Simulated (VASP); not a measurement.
# Ca3Si4Ir4 (I-43m) in VASP: a series of runs, part 2 of 2

VASP 6.6.1.

## Step 3: Single point, r2SCAN

This run uses another cell than the first one, of 19.71 Å³/atom.

Input file POSCAR:

```
Ca3Si4Ir4
1.0
   -3.7843795800      3.7843795800      3.7843795800
    3.7843795800     -3.7843795800      3.7843795800
    3.7843795800      3.7843795800     -3.7843795800
Ca Si Ir
3 4 4
Direct
    0.0000000000      0.5000000000      0.5000000000
    0.5000000000      0.0000000000      0.5000000000
    0.5000000000      0.5000000000      0.0000000000
    0.6348052259      0.6348052259      0.6348052259
    0.3651947741      0.0000000000      0.0000000000
    0.0000000000      0.0000000000      0.3651947741
    0.0000000000      0.3651947741      0.0000000000
    0.2773913316      0.2773913316      0.2773913316
    0.7226086684      0.0000000000      0.0000000000
    0.0000000000      0.0000000000      0.7226086684
    0.0000000000      0.7226086684      0.0000000000
```

Input file INCAR.step1:

```
SYSTEM = Ca3Si4Ir4
ALGO = Normal
EDIFF = 1E-4
ENCUT = 520
GGA = PE
ISMEAR = -1
LASPH = .TRUE.
LCHARG = .FALSE.
LREAL = .FALSE.
LWAVE = .TRUE.
NBANDS = 52
NELM = 100
PREC = Accurate
SIGMA = 0.1
```

Input file INCAR.step2:

```
SYSTEM = Ca3Si4Ir4
ALGO = Normal
EDIFF = 1E-6
ENCUT = 520
ISIF = 2
ISMEAR = -1
ISTART = 1
LASPH = .TRUE.
LCHARG = .FALSE.
LMIXTAU = .TRUE.
LREAL = .FALSE.
LWAVE = .FALSE.
METAGGA = R2SCAN
NBANDS = 52
NELM = 100
PREC = Accurate
SIGMA = 0.1
```

Input file KPOINTS:

```
k-points
0
G
  7 7 7
  0 0 0
```

Potentials or basis: VASP PAW PBE potentials, release 64 (Ca_sv, Si, Ir).

Command:

```bash
cat potpaw_PBE.64/Ca_sv/POTCAR potpaw_PBE.64/Si/POTCAR potpaw_PBE.64/Ir/POTCAR > POTCAR
cp INCAR.step1 INCAR
mpirun -np 1 vasp_std > vasp.out
cp INCAR.step2 INCAR
mpirun -np 1 vasp_std > vasp.out
```

OUTCAR:

```text
SYSTEM = Ca3Si4Ir4
   EDIFF = 1E-6
   ENCUT = 520
   ISIF = 2
   ISMEAR = -1
   ISTART = 1
   LASPH = .TRUE.
   LREAL = .FALSE.
   METAGGA = R2SCAN
   NELM = 100
   PREC = Accurate

 ion  position               nearest neighbor table
   1  0.000  0.500  0.500-   4 3.10   5 3.10   7 3.10   6 3.10   8 3.11  10 3.11  11 3.11   9 3.11

   2  0.500  0.000  0.500-   4 3.10   7 3.10   5 3.10   6 3.10   8 3.11   9 3.11  10 3.11  11 3.11

   3  0.500  0.500  0.000-   4 3.10   6 3.10   5 3.10   7 3.10   8 3.11   9 3.11  11 3.11  10 3.11

   4  0.635  0.635  0.635-   8 2.34   9 2.48  10 2.48  11 2.48   2 3.10   3 3.10   1 3.10
   5  0.365  0.000  0.000-   9 2.34   8 2.48  10 2.48  11 2.48   2 3.10   3 3.10   1 3.10
   6  0.000  0.000  0.365-  10 2.34   8 2.48   9 2.48  11 2.48   1 3.10   2 3.10   3 3.10
   7  0.000  0.365  0.000-  11 2.34   8 2.48  10 2.48   9 2.48   1 3.10   3 3.10   2 3.10
   8  0.277  0.277  0.277-   4 2.34   5 2.48   6 2.48   7 2.48  11 2.97   9 2.97  10 2.97   2 3.11
                             3 3.11   1 3.11
   9  0.723  0.000  0.000-   5 2.34   4 2.48   6 2.48   7 2.48   8 2.97  10 2.97  11 2.97   2 3.11
[... 216 lines left out ...]
      6     -16.9839      2.00000
[... 1089 lines left out ...]
     51       9.3105      0.00000
     52       9.6892      0.00000

------------------------ aborting loop because EDIFF is reached ----------------------------------------

  FORCE on cell =-STRESS in cart. coord.  units (eV):
  Direction    XX          YY          ZZ          XY          YZ          ZX
  --------------------------------------------------------------------------------------
  -------------------------------------------------------------------------------------
  Total       -9.4039249     -9.4039249     -9.4039249      0.0000000      0.0000000      0.0000000
  in kB      -69.4985383    -69.4985383    -69.4985383      0.0000000      0.0000000      0.0000000
  external PRESSURE =     -69.4985383 kB  Pullay stress =       0.0000000 kB

 VOLUME and BASIS-vectors are now :
 -----------------------------------------------------------------------------
  energy-cutoff  :      520.00
  volume of cell :      216.79
      direct lattice vectors                 reciprocal lattice vectors
    -3.784379580  3.784379580  3.784379580     0.000000000  0.132122053  0.132122053
     3.784379580 -3.784379580  3.784379580     0.132122053  0.000000000  0.132122053
     3.784379580  3.784379580 -3.784379580     0.132122053  0.132122053  0.000000000

 POSITION                                       TOTAL-FORCE (eV/Angst)
 -----------------------------------------------------------------------------------
      3.78438      0.00000      0.00000         0.000000     -0.000000      0.000000
      0.00000      3.78438      0.00000         0.000000     -0.000000      0.000000
      0.00000      0.00000      3.78438         0.000000     -0.000000      0.000000
      2.40234      2.40234      2.40234        -0.006109     -0.006109     -0.006109
     -1.38204      1.38204      1.38204        -0.006109      0.006109      0.006109
      1.38204      1.38204     -1.38204         0.006109      0.006109     -0.006109
      1.38204     -1.38204      1.38204         0.006109     -0.006109      0.006109
      1.04975      1.04975      1.04975         0.019248      0.019248      0.019248
     -2.73463      2.73463      2.73463         0.019248     -0.019248     -0.019248
      2.73463      2.73463     -2.73463        -0.019248     -0.019248      0.019248
      2.73463     -2.73463      2.73463        -0.019248      0.019248     -0.019248
 -----------------------------------------------------------------------------------
    total drift:                               -0.000007     -0.000007     -0.000007

  FREE ENERGIE OF THE ION-ELECTRON SYSTEM (eV)
  ---------------------------------------------------
  free  energy   TOTEN  =      -276.1947654348 eV

  energy  without entropy=     -276.0438021690  energy(sigma->0) =     -276.11928380
```

It took 9.2 min on 1 thread of AMD EPYC 9R45 (Zen 5), shared host; peak memory 0.46 GiB.

What came out:

```
Free energy            : -276.1948 eV
Pressure               : -6.9 GPa
Largest force          : 0.033 eV/Å
Band gap on the k mesh : zero (bands 41 and 42 overlap by 0.84 eV)
```

Forces on the atoms (eV/Å):
```
Ca   0.000  0.000  0.000
Ca   0.000  0.000  0.000
Ca   0.000  0.000  0.000
Si  -0.006 -0.006 -0.006
Si  -0.006  0.006  0.006
Si   0.006  0.006 -0.006
Si   0.006 -0.006  0.006
Ir   0.019  0.019  0.019
Ir   0.019 -0.019 -0.019
Ir  -0.019 -0.019  0.019
Ir  -0.019  0.019 -0.019
```

Caveat: the cell stands under tension; the PAW data sets were made with another functional, which shifts forces and pressure a little; spin-orbit coupling is left out, which moves the levels of the heavy elements.
